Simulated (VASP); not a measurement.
# FeBr3 (R-3) in VASP: single point with PBEsol+U

Aim: the single point of FeBr3 with PBEsol+U.

All numbers are computed with VASP 6.6.1; they aren't measurements. Logs are shortened: lines on timing, memory, paths and dates and some standing lists are left out, and cuts for length are marked.

**1. The cell of the first run**

Symmetry: R-3, No. 148, trigonal system. Conventional cell: a = 6.482 Å, b = 6.482 Å, c = 18.952 Å, α = 90.00°, β = 90.00°, γ = 120.00°. Within 3.4 Å of Fe (site symmetry 3) lie 6 Br at 2.55 Å. Br (site symmetry 1) has 2 Fe at 2.55 Å and 7 Br at 3.46 to 3.73 Å within 3.8 Å.

**2. Single point, PBEsol+U, collinear spin, antiferromagnetic start**

INCAR

```
SYSTEM = FeBr3
ALGO = Normal ; EDIFF = 1E-6
ENCUT = 520 ; GGA = PS
ISIF = 2 ; ISMEAR = -1
ISPIN = 2 ; LASPH = .True.
LCHARG = .True. ; LDAU = .True.
LDAUJ = 0 0 ; LDAUL = 2 -1
LDAUPRINT = 1 ; LDAUTYPE = 2
LDAUU = 4.5 0 ; LELF = .True.
LMAXMIX = 4 ; LORBIT = 11
LREAL = .False. ; LVHAR = .True.
LWAVE = .False. ; MAGMOM = 4.29 -4.29 0 0 0 0 0 0
NBANDS = 43 ; NELM = 150
PREC = Accurate ; SIGMA = 0.1
```

KPOINTS

```
k-points
0
Gamma
  4 4 4
  0 0 0
```

POSCAR

```
FeBr3
1.0
    3.2408178615      1.8710870647      6.3174083136
   -3.2408178615      1.8710870647      6.3174083136
    0.0000000000     -3.7421741295      6.3174083136
Fe Br
2 6
Direct
    0.3336993800      0.3336993800      0.3336993800
    0.6663006200      0.6663006200      0.6663006200
    0.7202100800      0.4346324900      0.0765085000
    0.0765085000      0.7202100800      0.4346324900
    0.4346324900      0.0765085000      0.7202100800
    0.2797899200      0.5653675100      0.9234915000
    0.9234915000      0.2797899200      0.5653675100
    0.5653675100      0.9234915000      0.2797899200
```

Potentials or basis: VASP PAW PBE potentials, release 64 (Fe, Br).

Launch:

```
cat potpaw_PBE.64/Fe/POTCAR potpaw_PBE.64/Br/POTCAR > POTCAR
mpirun -np 1 vasp_std > vasp.out
```

OUTCAR:

```text
SYSTEM = FeBr3
   EDIFF = 1E-6
   ENCUT = 520
   GGA = PS
   ISIF = 2
   ISMEAR = -1
   ISPIN = 2
   LASPH = .True.
   LORBIT = 11
   LREAL = .False.
   NELM = 150
   PREC = Accurate

 ion  position               nearest neighbor table
   1  0.334  0.334  0.334-   3 2.55   4 2.55   5 2.55   7 2.55   8 2.55   6 2.55
   2  0.666  0.666  0.666-   6 2.55   7 2.55   8 2.55   4 2.55   5 2.55   3 2.55
   3  0.720  0.435  0.077-   1 2.55   2 2.55
   4  0.077  0.720  0.435-   1 2.55   2 2.55
   5  0.435  0.077  0.720-   1 2.55   2 2.55
   6  0.280  0.565  0.923-   2 2.55   1 2.55
   7  0.923  0.280  0.565-   2 2.55   1 2.55
   8  0.565  0.923  0.280-   2 2.55   1 2.55

  LATTYP: Found a trigonal (rhomboedric) cell.
 ALAT       =     7.3425823125
 COS(alpha) =     0.6103796828

  Lattice vectors:

 A1 = (   3.2408178615,   1.8710870647,   6.3174083136)
 A2 = (  -3.2408178615,   1.8710870647,   6.3174083136)
 A3 = (   0.0000000000,  -3.7421741295,   6.3174083136)

Analysis of symmetry for initial positions (statically):
=====================================================================
 Subroutine PRICEL returns:
 Original cell was already a primitive cell.

 Routine SETGRP: Setting up the symmetry group for a
 trigonal (rhombohedral) supercell.

 Subroutine GETGRP returns: Found  6 space group operations
 (whereof  6 operations were pure point group operations)
 out of a pool of 12 trial point group operations.

The static configuration has the point symmetry S_6 .

Analysis of symmetry for dynamics (positions and initial velocities):
=====================================================================
 Subroutine PRICEL returns:
 Original cell was already a primitive cell.

 Routine SETGRP: Setting up the symmetry group for a
 trigonal (rhombohedral) supercell.

 Subroutine GETGRP returns: Found  6 space group operations
 (whereof  6 operations were pure point group operations)
 out of a pool of 12 trial point group operations.

The dynamic configuration has the point symmetry S_6 .

Analysis of structural, dynamic, and magnetic symmetry:
=====================================================================
 Subroutine PRICEL returns:
 Original cell was already a primitive cell.

 Routine SETGRP: Setting up the symmetry group for a
 trigonal (rhombohedral) supercell.

 Subroutine GETGRP returns: Found  6 space group operations
 (whereof  6 operations were pure point group operations)
 out of a pool of 12 trial point group operations.

The overall configuration has the point symmetry S_6 .

 Subroutine INISYM returns: Found  6 space group operations
 (whereof  6 operations are pure point group operations),
 and found     1 'primitive' translations

----------------------------------------------------------------------------------------

                                     Primitive cell

  volume of cell :     229.8470

  direct lattice vectors                    reciprocal lattice vectors
     3.240817862  1.871087065  6.317408314     0.154282043  0.089074779  0.052764253
    -3.240817862  1.871087065  6.317408314    -0.154282043  0.089074779  0.052764253
     0.000000000 -3.742174129  6.317408314     0.000000000 -0.178149558  0.052764253

  length of vectors
     7.342582313  7.342582313  7.342582313     0.185799170  0.185799170  0.185799170
[... 154 lines left out ...]
  o =  0.9657  v = -0.5599  0.3944 -0.0000 -0.4208 -0.5949  0.0000  0.0000  0.0000  0.0000  0.0000      0.0000  0.0000  0.0000  0.0000  0.0000  0.0000  0.0000  0.0000  0.0000  0.0000
  o =  0.9657  v = -0.5949  0.4208 -0.0000  0.3944  0.5599  0.0000  0.0000  0.0000  0.0000  0.0000      0.0000  0.0000  0.0000  0.0000  0.0000  0.0000  0.0000  0.0000  0.0000  0.0000
  o =  1.0039  v =  0.3810  0.5410 -0.0000  0.6122 -0.4329  0.0000  0.0000  0.0000  0.0000  0.0000      0.0000  0.0000  0.0000  0.0000  0.0000  0.0000  0.0000  0.0000  0.0000  0.0000
  o =  1.0039  v = -0.4329 -0.6122  0.0000  0.5410 -0.3810  0.0000  0.0000  0.0000  0.0000  0.0000      0.0000  0.0000  0.0000  0.0000  0.0000  0.0000  0.0000  0.0000  0.0000  0.0000

atom =   2  type =  1  l = 2

 onsite density matrix

spin component  1

  0.1610  0.1414  0.0000 -0.0007  0.0000
  0.1414  0.2666  0.0000 -0.0000 -0.0007
  0.0000  0.0000  0.0552 -0.0000  0.0000
 -0.0007 -0.0000 -0.0000  0.2666 -0.1414
  0.0000 -0.0007  0.0000 -0.1414  0.1610

spin component  2

  0.9784  0.0180  0.0000 -0.0000  0.0000
  0.0180  0.9912 -0.0000  0.0000 -0.0000
  0.0000 -0.0000  0.9649 -0.0000  0.0000
 -0.0000  0.0000 -0.0000  0.9912 -0.0180
  0.0000 -0.0000  0.0000 -0.0180  0.9784

 occupancies and eigenvectors

  o =  0.0552  v = -0.0000  0.0000  1.0000 -0.0000 -0.0000  0.0000  0.0000  0.0000  0.0000  0.0000      0.0000  0.0000  0.0000  0.0000  0.0000  0.0000  0.0000  0.0000  0.0000  0.0000
  o =  0.0628  v = -0.5641  0.3894 -0.0000 -0.4167 -0.5972  0.0000  0.0000  0.0000  0.0000  0.0000      0.0000  0.0000  0.0000  0.0000  0.0000  0.0000  0.0000  0.0000  0.0000  0.0000
  o =  0.0628  v = -0.5972  0.4167 -0.0000  0.3894  0.5641  0.0000  0.0000  0.0000  0.0000  0.0000      0.0000  0.0000  0.0000  0.0000  0.0000  0.0000  0.0000  0.0000  0.0000  0.0000
  o =  0.3647  v =  0.3753  0.5438  0.0000  0.6157 -0.4294  0.0000  0.0000  0.0000  0.0000  0.0000      0.0000  0.0000  0.0000  0.0000  0.0000  0.0000  0.0000  0.0000  0.0000  0.0000
  o =  0.3647  v = -0.4294 -0.6157 -0.0000  0.5438 -0.3753  0.0000  0.0000  0.0000  0.0000  0.0000      0.0000  0.0000  0.0000  0.0000  0.0000  0.0000  0.0000  0.0000  0.0000  0.0000
  o =  0.9649  v =  0.0000  0.0000  0.0000  0.0000  0.0000 -0.0000  0.0000  1.0000 -0.0000 -0.0000      0.0000  0.0000  0.0000  0.0000  0.0000  0.0000  0.0000  0.0000  0.0000  0.0000
  o =  0.9657  v =  0.0000  0.0000  0.0000  0.0000  0.0000 -0.5599  0.3944 -0.0000 -0.4208 -0.5949      0.0000  0.0000  0.0000  0.0000  0.0000  0.0000  0.0000  0.0000  0.0000  0.0000
  o =  0.9657  v =  0.0000  0.0000  0.0000  0.0000  0.0000 -0.5949  0.4208 -0.0000  0.3944  0.5599      0.0000  0.0000  0.0000  0.0000  0.0000  0.0000  0.0000  0.0000  0.0000  0.0000
  o =  1.0039  v =  0.0000  0.0000  0.0000  0.0000  0.0000  0.3810  0.5410 -0.0000  0.6121 -0.4329      0.0000  0.0000  0.0000  0.0000  0.0000  0.0000  0.0000  0.0000  0.0000  0.0000
  o =  1.0039  v =  0.0000  0.0000  0.0000  0.0000  0.0000 -0.4329 -0.6121  0.0000  0.5410 -0.3810      0.0000  0.0000  0.0000  0.0000  0.0000  0.0000  0.0000  0.0000  0.0000  0.0000

 number of electron      57.9999999 magnetization       0.0000000

 Free energy of the ion-electron system (eV)
  ---------------------------------------------------
  ext. energy  EPLUGINS =         0.00000000
  ---------------------------------------------------
  free energy    TOTEN  =       -28.10090528 eV

  energy without entropy =      -28.09992961  energy(sigma->0) =      -28.10041745

 E-fermi :   0.7652     XC(G=0):  -8.5685

 val. band max:       -0.0414164294   @ k =   0.2500   0.2500   0.2500
 cond. band min:       1.5652393592   @ k =   0.5000   0.5000   0.0000
 fundamental gap:      1.6066557886
 Fermi energy:         0.7652037598

 spin component 1

 k-point     1 :       0.0000    0.0000    0.0000
  band No.  band energies     occupation
      1     -14.3269      1.00000
      2     -13.5593      1.00000
      3     -13.4543      1.00000
      4     -13.4543      1.00000
      5     -13.3517      1.00000
      6     -13.3517      1.00000
[... 605 lines left out ...]
     40       8.4688      0.00000
     41       8.8259      0.00000
 Fermi energy:         0.7652037598

 spin component 2

 k-point     1 :       0.0000    0.0000    0.0000
  band No.  band energies     occupation
      1     -14.3269      1.00000
      2     -13.5593      1.00000
      3     -13.4543      1.00000
      4     -13.4543      1.00000
      5     -13.3517      1.00000
      6     -13.3517      1.00000
[... 605 lines left out ...]
     40       8.4688      0.00000
     41       8.8259      0.00000
 [bands above 41 left out]

------------------------ aborting loop because EDIFF is reached ----------------------------------------

  FORCE on cell =-STRESS in cart. coord.  units (eV):
  Direction    XX          YY          ZZ          XY          YZ          ZX
  --------------------------------------------------------------------------------------
  -------------------------------------------------------------------------------------
  Total       -1.6133734     -1.6133734     -1.2124366      0.0000021      0.0000000     -0.0000000
  in kB      -11.2462223    -11.2462223     -8.4514419      0.0000146      0.0000000     -0.0000000
  external PRESSURE =     -10.3146289 kB  Pullay stress =       0.0000000 kB

 VOLUME and BASIS-vectors are now :
 -----------------------------------------------------------------------------
  energy-cutoff  :      520.00
  volume of cell :      229.85
      direct lattice vectors                 reciprocal lattice vectors
     3.240817862  1.871087065  6.317408314     0.154282043  0.089074779  0.052764253
    -3.240817862  1.871087065  6.317408314    -0.154282043  0.089074779  0.052764253
     0.000000000 -3.742174129  6.317408314     0.000000000 -0.178149558  0.052764253

 POSITION                                       TOTAL-FORCE (eV/Angst)
 -----------------------------------------------------------------------------------
      0.00000     -0.00000      6.32435         0.000000      0.000000     -0.009273
      0.00000     -0.00000     12.62788         0.000000     -0.000000      0.009273
      0.92550      1.87450      7.77895        -0.102264      0.000895     -0.134841
     -2.08612     -0.13574      7.77895         0.050357     -0.089011     -0.134841
      1.16061     -1.73876      7.77895         0.051907      0.088116     -0.134841
     -0.92550     -1.87450     11.17328         0.102264     -0.000895      0.134841
      2.08612      0.13574     11.17328        -0.050357      0.089011      0.134841
     -1.16061      1.73876     11.17328        -0.051907     -0.088116      0.134841
 -----------------------------------------------------------------------------------
    total drift:                                0.000000      0.000000     -0.000000

  FREE ENERGIE OF THE ION-ELECTRON SYSTEM (eV)
  ---------------------------------------------------
  free  energy   TOTEN  =       -28.1009052846 eV

  energy  without entropy=      -28.0999296086  energy(sigma->0) =      -28.10041745

 total charge

# of ion       s       p       d       tot
------------------------------------------
    1        0.351   0.400   5.797   6.548
    2        0.351   0.400   5.797   6.548
    3        1.611   3.201   0.018   4.831
    4        1.611   3.201   0.018   4.831
    5        1.611   3.201   0.018   4.831
    6        1.611   3.201   0.018   4.831
    7        1.611   3.201   0.018   4.831
    8        1.611   3.201   0.018   4.831
--------------------------------------------------
tot         10.370  20.005  11.704  42.079

 magnetization (x)

# of ion       s       p       d       tot
------------------------------------------
    1        0.023   0.020   3.990   4.033
    2       -0.023  -0.020  -3.990  -4.033
    3        0.000   0.001   0.000   0.001
    4        0.000   0.001   0.000   0.001
    5        0.000   0.001   0.000   0.001
    6       -0.000  -0.001  -0.000  -0.001
    7       -0.000  -0.001  -0.000  -0.001
    8       -0.000  -0.001  -0.000  -0.001
--------------------------------------------------
tot          0.000   0.000   0.000   0.000
```

Run time: 12 min. Hardware: 1 thread of AMD EPYC 7R43 (Zen 3), shared host; peak memory 0.63 GiB.

Results:

```yaml
Free_energy: -28.1009 eV
Pressure: -1.0 GPa
Largest_force: 0.169 eV/Å
Band_gap_on_the_k_mesh: 1.61 eV (least direct gap 1.68 eV)
Net_moment: 0.00 μB per cell
Site_moments: Fe +4.03, -4.03; Br +0.00, -0.00 (each value once) μB
Valence_electrons_inside_the_program's_atomic_spheres: Fe 6.55; Br 4.83
```

Forces in eV/Å, atoms in the order of the input:
```
Fe   0.000  0.000 -0.009
Fe   0.000  0.000  0.009
Br  -0.102  0.001 -0.135
Br   0.050 -0.089 -0.135
Br   0.052  0.088 -0.135
Br   0.102 -0.001  0.135
Br  -0.050  0.089  0.135
Br  -0.052 -0.088  0.135
```

Levels at points of the mesh, in eV from the valence-band top:
Spin up:
| k point | band 25 | band 26 | band 27 | band 28 | band 29 | band 30 | band 31 | band 32 | band 33 | band 34 |
| --- | --- | --- | --- | --- | --- | --- | --- | --- | --- | --- |
| (0.00, 0.00, 0.00) | -0.24 | -0.24 | -0.15 | -0.02 | -0.02 | 1.78 | 1.78 | 1.80 | 2.02 | 2.02 |
| (0.50, 0.00, 0.00) | -0.60 | -0.43 | -0.29 | -0.16 | -0.12 | 1.66 | 1.80 | 1.82 | 1.97 | 2.02 |
| (0.50, 0.50, 0.00) | -0.60 | -0.54 | -0.37 | -0.21 | -0.08 | 1.61 | 1.74 | 1.86 | 2.01 | 2.03 |
| (0.50, 0.50, 0.50) | -0.76 | -0.31 | -0.31 | -0.04 | -0.04 | 1.72 | 1.72 | 1.82 | 2.03 | 2.03 |
Spin down:
| k point | band 26 | band 27 | band 28 | band 29 | band 30 | band 31 | band 32 | band 33 |
| --- | --- | --- | --- | --- | --- | --- | --- | --- |
| (0.00, 0.00, 0.00) | -0.24 | -0.15 | -0.02 | -0.02 | 1.78 | 1.78 | 1.80 | 2.02 |
| (0.50, 0.00, 0.00) | -0.43 | -0.29 | -0.16 | -0.12 | 1.66 | 1.80 | 1.82 | 1.97 |
| (0.50, 0.50, 0.00) | -0.54 | -0.37 | -0.21 | -0.08 | 1.61 | 1.74 | 1.86 | 2.01 |
| (0.50, 0.50, 0.50) | -0.31 | -0.31 | -0.04 | -0.04 | 1.72 | 1.72 | 1.82 | 2.03 |

Eigenvalues of the final occupation matrices:
| site | spin | trace | eigenvalues |
| --- | --- | --- | --- |
| site 1 d | 1 | 4.90 | 0.96 0.97 0.97 1.00 1.00 |
| site 1 d | 2 | 0.91 | 0.06 0.06 0.06 0.36 0.36 |
| site 2 d | 1 | 0.91 | 0.06 0.06 0.06 0.36 0.36 |
| site 2 d | 2 | 4.90 | 0.96 0.97 0.97 1.00 1.00 |

Caveat: the PAW data sets were made with another functional, which shifts forces and pressure a little.
